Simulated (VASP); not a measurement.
# RbMnBr3 (P6_3/mmc) in VASP: single point with PBEsol+U

Aim: the single point of RbMnBr3 with PBEsol+U.

Everything below comes from runs of VASP 6.6.1. Logs are shortened: lines on timing, memory, paths and dates and some standing lists are left out, and cuts for length are marked.

## 1. The cell of the first run

Symmetry: P6_3/mmc, No. 194, hexagonal system. Conventional cell: a = 7.560 Å, b = 7.560 Å, c = 6.350 Å, α = 90.00°, β = 90.00°, γ = 120.00°. Within 5.0 Å of Rb (site symmetry -6m2) lie 12 Br at 3.78 to 3.87 Å and 6 Mn at 4.64 Å. Mn (site symmetry -3m) has 6 Br at 2.68 Å and 2 Mn at 3.17 Å within 3.5 Å. Within 3.5 Å of Br (site symmetry mm2) lie 2 Mn at 2.68 Å.

## 2. Single point, PBEsol+U, collinear spin, ferromagnetic start

INCAR reads:

```
SYSTEM = RbMnBr3
  PREC = Accurate
  ENCUT = 520
  EDIFF = 1E-7
  ISMEAR = 0
  SIGMA = 0.05
  LREAL = .FALSE.
  LASPH = .TRUE.
  NELM = 150
  ALGO = Normal
  ISIF = 2
  LWAVE = .FALSE.
  LCHARG = .FALSE.
  ISPIN = 2
  MAGMOM = 0 0 4.74 4.74 -0.03 -0.03 -0.03 -0.03 -0.03 -0.03
  LORBIT = 11
  NUPDOWN = 9.0
  LMAXMIX = 4
  LDAU = .TRUE.
  LDAUTYPE = 2
  LDAUL = -1 2 -1
  LDAUU = 0 5 0
  LDAUJ = 0 0 0
  LDAUPRINT = 1
  GGA = PS
  NBANDS = 58
```

KPOINTS reads:

```
Automatic mesh
0
G
  3 3 3
  0 0 0
```

POSCAR reads:

```
RbMnBr3
1.0
    7.5599990500      0.0000000000      0.0000000000
   -3.7799995300      6.5471512300      0.0000000000
    0.0000000000      0.0000000000      6.3499999500
Rb Mn Br
2 2 6
Direct
    0.3333333333      0.6666666667      0.7500000000
    0.6666666667      0.3333333333      0.2500000000
    0.0000000000      0.0000000000      0.0000000000
    0.0000000000      0.0000000000      0.5000000000
    0.1650000000      0.3300000000      0.2500000000
    0.8350000000      0.1650000000      0.7500000000
    0.6700000000      0.8350000000      0.2500000000
    0.8350000000      0.6700000000      0.7500000000
    0.1650000000      0.8350000000      0.2500000000
    0.3300000000      0.1650000000      0.7500000000
```

Potentials or basis: VASP PAW PBE potentials, release 64 (Rb_sv, Mn_pv, Br).

Command:

```bash
$ cat potpaw_PBE.64/Rb_sv/POTCAR potpaw_PBE.64/Mn_pv/POTCAR potpaw_PBE.64/Br/POTCAR > POTCAR
$ mpirun -np 1 vasp_std > vasp.out
```

OUTCAR:

```text
SYSTEM = RbMnBr3
   PREC = Accurate
   ENCUT = 520
   EDIFF = 1E-7
   ISMEAR = 0
   LREAL = .FALSE.
   LASPH = .TRUE.
   NELM = 150
   ISIF = 2
   ISPIN = 2
   LORBIT = 11
   NUPDOWN = 9.0
   GGA = PS

 ion  position               nearest neighbor table
   1  0.333  0.667  0.750-   6 3.78   6 3.78   8 3.78   8 3.78  10 3.78  10 3.78   7 3.87   7 3.87
                             5 3.87   5 3.87   9 3.87   9 3.87   2 5.40   2 5.40   2 5.40   2 5.40
   2  0.667  0.333  0.250-   9 3.78   9 3.78   5 3.78   5 3.78   7 3.78   7 3.78  10 3.87  10 3.87
                             8 3.87   8 3.87   6 3.87   6 3.87   1 5.40   1 5.40   1 5.40   1 5.40
   3  0.000  0.000  0.000-   7 2.68  10 2.68   8 2.68   5 2.68   9 2.68   6 2.68   4 3.17   4 3.17

   4  0.000  0.000  0.500-   7 2.68  10 2.68   8 2.68   5 2.68   9 2.68   6 2.68   3 3.17   3 3.17

   5  0.165  0.330  0.250-   3 2.68   4 2.68   2 3.78   2 3.78   1 3.87   1 3.87
   6  0.835  0.165  0.750-   3 2.68   4 2.68   1 3.78   1 3.78   2 3.87   2 3.87
   7  0.670  0.835  0.250-   3 2.68   4 2.68   2 3.78   2 3.78   1 3.87   1 3.87
   8  0.835  0.670  0.750-   3 2.68   4 2.68   1 3.78   1 3.78   2 3.87   2 3.87
   9  0.165  0.835  0.250-   3 2.68   4 2.68   2 3.78   2 3.78   1 3.87   1 3.87
  10  0.330  0.165  0.750-   3 2.68   4 2.68   1 3.78   1 3.78   2 3.87   2 3.87

  LATTYP: Found a hexagonal cell.
 ALAT       =     7.5599990500
 C/A-ratio  =     0.8399471889

  Lattice vectors:

 A1 = (   7.5599990500,   0.0000000000,   0.0000000000)
 A2 = (  -3.7799995300,   6.5471512300,   0.0000000000)
 A3 = (   0.0000000000,   0.0000000000,   6.3499999500)

Analysis of symmetry for initial positions (statically):
=====================================================================
 Subroutine PRICEL returns:
 Original cell was already a primitive cell.

 Routine SETGRP: Setting up the symmetry group for a
 hexagonal supercell.

 Subroutine GETGRP returns: Found 24 space group operations
 (whereof 12 operations were pure point group operations)
 out of a pool of 24 trial point group operations.

The static configuration has the point symmetry D_3d.
 The point group associated with its full space group is D_6h.

Analysis of symmetry for dynamics (positions and initial velocities):
=====================================================================
 Subroutine PRICEL returns:
 Original cell was already a primitive cell.

 Routine SETGRP: Setting up the symmetry group for a
 hexagonal supercell.

 Subroutine GETGRP returns: Found 24 space group operations
 (whereof 12 operations were pure point group operations)
 out of a pool of 24 trial point group operations.

The dynamic configuration has the point symmetry D_3d.
 The point group associated with its full space group is D_6h.

Analysis of structural, dynamic, and magnetic symmetry:
=====================================================================
 Subroutine PRICEL returns:
 Original cell was already a primitive cell.

 Routine SETGRP: Setting up the symmetry group for a
 hexagonal supercell.

 Subroutine GETGRP returns: Found 24 space group operations
 (whereof 12 operations were pure point group operations)
 out of a pool of 24 trial point group operations.

The overall configuration has the point symmetry D_3d.
 The point group associated with its full space group is D_6h.

 Subroutine INISYM returns: Found 24 space group operations
 (whereof 12 operations are pure point group operations),
 and found     1 'primitive' translations

----------------------------------------------------------------------------------------

                                     Primitive cell

  volume of cell :     314.3025

  direct lattice vectors                    reciprocal lattice vectors
[... 158 lines left out ...]

atom =   4  type =  2  l = 2

 onsite density matrix

spin component  1

  0.9364 -0.0000  0.0000 -0.0019  0.0000
 -0.0000  0.9273 -0.0000 -0.0000 -0.0019
  0.0000 -0.0000  0.9317 -0.0000  0.0000
 -0.0019 -0.0000 -0.0000  0.9273  0.0000
  0.0000 -0.0019  0.0000  0.0000  0.9364

spin component  2

  0.0273  0.0000  0.0000  0.0225  0.0000
  0.0000  0.0440  0.0000 -0.0000  0.0225
  0.0000  0.0000  0.1836  0.0000  0.0000
  0.0225 -0.0000  0.0000  0.0440 -0.0000
  0.0000  0.0225  0.0000 -0.0000  0.0273

 occupancies and eigenvectors

  o =  0.0117  v =  0.0000  0.0000  0.0000  0.0000  0.0000 -0.5871  0.3992  0.0000  0.4084 -0.5738      0.0000  0.0000  0.0000  0.0000  0.0000  0.0000  0.0000  0.0000  0.0000  0.0000
  o =  0.0117  v =  0.0000  0.0000  0.0000  0.0000  0.0000  0.5738  0.4084 -0.0000 -0.3992 -0.5871      0.0000  0.0000  0.0000  0.0000  0.0000  0.0000  0.0000  0.0000  0.0000  0.0000
  o =  0.0597  v =  0.0000  0.0000  0.0000  0.0000  0.0000  0.4083  0.5738 -0.0000  0.5870  0.3992      0.0000  0.0000  0.0000  0.0000  0.0000  0.0000  0.0000  0.0000  0.0000  0.0000
  o =  0.0597  v =  0.0000  0.0000  0.0000  0.0000  0.0000 -0.3992  0.5870  0.0000 -0.5738  0.4083      0.0000  0.0000  0.0000  0.0000  0.0000  0.0000  0.0000  0.0000  0.0000  0.0000
  o =  0.1836  v =  0.0000  0.0000  0.0000  0.0000  0.0000  0.0000  0.0000  1.0000  0.0000  0.0000      0.0000  0.0000  0.0000  0.0000  0.0000  0.0000  0.0000  0.0000  0.0000  0.0000
  o =  0.9269  v =  0.1386  0.6858 -0.0000  0.7016  0.1355  0.0000  0.0000  0.0000  0.0000  0.0000      0.0000  0.0000  0.0000  0.0000  0.0000  0.0000  0.0000  0.0000  0.0000  0.0000
  o =  0.9269  v = -0.1355  0.7016  0.0000 -0.6858  0.1386  0.0000  0.0000  0.0000  0.0000  0.0000      0.0000  0.0000  0.0000  0.0000  0.0000  0.0000  0.0000  0.0000  0.0000  0.0000
  o =  0.9317  v = -0.0000  0.0000  1.0000  0.0000 -0.0000  0.0000  0.0000  0.0000  0.0000  0.0000      0.0000  0.0000  0.0000  0.0000  0.0000  0.0000  0.0000  0.0000  0.0000  0.0000
  o =  0.9368  v = -0.7016  0.1355 -0.0000  0.1386 -0.6858  0.0000  0.0000  0.0000  0.0000  0.0000      0.0000  0.0000  0.0000  0.0000  0.0000  0.0000  0.0000  0.0000  0.0000  0.0000
  o =  0.9368  v =  0.6858  0.1386  0.0000 -0.1355 -0.7016  0.0000  0.0000  0.0000  0.0000  0.0000      0.0000  0.0000  0.0000  0.0000  0.0000  0.0000  0.0000  0.0000  0.0000  0.0000

 number of electron      86.0000012 magnetization       9.0000020

 Free energy of the ion-electron system (eV)
  ---------------------------------------------------
  ext. energy  EPLUGINS =         0.00000000
  ---------------------------------------------------
  free energy    TOTEN  =       -39.84226067 eV

  energy without entropy =      -39.83026879  energy(sigma->0) =      -39.83626473

 E-fermi :   3.7795     XC(G=0):  -8.3467

 val. band max:        3.6075621414   @ k =   0.0000   0.0000   0.3333
 cond. band min:       0.4173067721   @ k =   0.0000   0.0000   0.3333
 fundamental gap:     -3.1902553694
 Fermi energy:         0.4171885051

 spin component 1

 k-point     1 :       0.0000    0.0000    0.0000
  band No.  band energies     occupation
      1     -48.4054      1.00000
      2     -48.4054      1.00000
      3     -48.4028      1.00000
      4     -48.4028      1.00000
      5     -48.1526      1.00000
      6     -48.1249      1.00000
[... 337 lines left out ...]
     54       6.8745      0.00000
     55       7.2002      0.00000
 Fermi energy:         3.7794679629

 spin component 2

 k-point     1 :       0.0000    0.0000    0.0000
  band No.  band energies     occupation
      1     -43.7280      1.00000
      2     -43.7280      1.00000
      3     -43.7244      1.00000
      4     -43.7244      1.00000
      5     -43.6876      1.00000
      6     -43.6517      1.00000
[... 337 lines left out ...]
     54       7.2539      0.00000
     55       7.3093      0.00000
 [bands above 55 left out]

------------------------ aborting loop because EDIFF is reached ----------------------------------------

  FORCE on cell =-STRESS in cart. coord.  units (eV):
  Direction    XX          YY          ZZ          XY          YZ          ZX
  --------------------------------------------------------------------------------------
  -------------------------------------------------------------------------------------
  Total       -1.8252361     -1.8252361     -1.3312579      0.0000000      0.0000000      0.0000000
  in kB       -9.3042593     -9.3042593     -6.7861733      0.0000000      0.0000000      0.0000000
  external PRESSURE =      -8.4648973 kB  Pullay stress =       0.0000000 kB

 VOLUME and BASIS-vectors are now :
 -----------------------------------------------------------------------------
  energy-cutoff  :      520.00
  volume of cell :      314.30
      direct lattice vectors                 reciprocal lattice vectors
     7.559999050  0.000000000  0.000000000     0.132275149  0.076369093  0.000000000
    -3.779999530  6.547151230  0.000000000     0.000000000  0.152738186  0.000000000
     0.000000000  0.000000000  6.349999950     0.000000000  0.000000000  0.157480316

 POSITION                                       TOTAL-FORCE (eV/Angst)
 -----------------------------------------------------------------------------------
     -0.00000      4.36477      4.76250        -0.000000     -0.000000     -0.000000
      3.78000      2.18238      1.58750        -0.000000     -0.000000      0.000000
      0.00000      0.00000      0.00000        -0.000000     -0.000000      0.000000
      0.00000      0.00000      3.17500        -0.000000     -0.000000      0.000000
     -0.00000      2.16056      1.58750         0.000000     -0.014311     -0.000000
      5.68890      1.08028      4.76250         0.012393     -0.007155      0.000000
      1.90890      5.46687      1.58750         0.012393      0.007155      0.000000
      3.78000      4.38659      4.76250        -0.000000      0.014311      0.000000
     -1.90890      5.46687      1.58750        -0.012393      0.007155      0.000000
      1.87110      1.08028      4.76250        -0.012393     -0.007155      0.000000
 -----------------------------------------------------------------------------------
    total drift:                               -0.000000      0.000000      0.000000

  FREE ENERGIE OF THE ION-ELECTRON SYSTEM (eV)
  ---------------------------------------------------
  free  energy   TOTEN  =       -39.8422606720 eV

  energy  without entropy=      -39.8302687905  energy(sigma->0) =      -39.83626473

 total charge

# of ion       s       p       d       tot
------------------------------------------
    1        1.932   5.352   0.012   7.296
    2        1.932   5.352   0.012   7.296
    3        0.202   6.155   4.967  11.324
    4        0.202   6.155   4.967  11.324
    5        1.602   3.240   0.013   4.855
    6        1.602   3.240   0.013   4.855
    7        1.602   3.240   0.013   4.855
    8        1.602   3.240   0.013   4.855
    9        1.602   3.240   0.013   4.855
   10        1.602   3.240   0.013   4.855
--------------------------------------------------
tot         13.881  42.453  10.035  66.369

 magnetization (x)

# of ion       s       p       d       tot
------------------------------------------
    1        0.000   0.000   0.000   0.001
    2        0.000   0.000   0.000   0.001
    3        0.027   0.024   4.323   4.373
    4        0.027   0.024   4.323   4.373
    5        0.002  -0.024   0.002  -0.020
    6        0.002  -0.024   0.002  -0.020
    7        0.002  -0.024   0.002  -0.020
    8        0.002  -0.024   0.002  -0.020
    9        0.002  -0.024   0.002  -0.020
   10        0.002  -0.024   0.002  -0.020
--------------------------------------------------
tot          0.069  -0.095   8.656   8.629
```

Wall time 4.6 min (1 thread of Intel Xeon Platinum 8375C at 2.90GHz (Ice Lake), shared host); peak memory 0.59 GiB.

Results:

```yaml
Free_energy: -39.8423 eV
Pressure: -0.8 GPa
Largest_force: 0.014 eV/Å
Net_moment: 9.00 μB per cell
Site_moments: Rb +0.00; Mn +4.37; Br -0.02 μB
Valence_electrons_inside_the_program's_atomic_spheres: Rb 7.30; Mn 11.32; Br 4.86
```

Forces on the atoms (eV/Å):
```
Rb   0.000  0.000  0.000
Rb   0.000  0.000  0.000
Mn   0.000  0.000  0.000
Mn   0.000  0.000  0.000
Br   0.000 -0.014  0.000
Br   0.012 -0.007  0.000
Br   0.012  0.007  0.000
Br   0.000  0.014  0.000
Br  -0.012  0.007  0.000
Br  -0.012 -0.007  0.000
```

Eigenvalues of the final occupation matrices:
```csv
site,spin,trace,eigenvalues
site 3 d,1,4.66,0.93 0.93 0.93 0.94 0.94
site 3 d,2,0.33,0.01 0.01 0.06 0.06 0.18
site 4 d,1,4.66,0.93 0.93 0.93 0.94 0.94
site 4 d,2,0.33,0.01 0.01 0.06 0.06 0.18
```

Caveat: the PAW data sets were made with another functional, which shifts forces and pressure a little; the total moment is fixed, so each spin has its own Fermi level and the state may be an excited one.
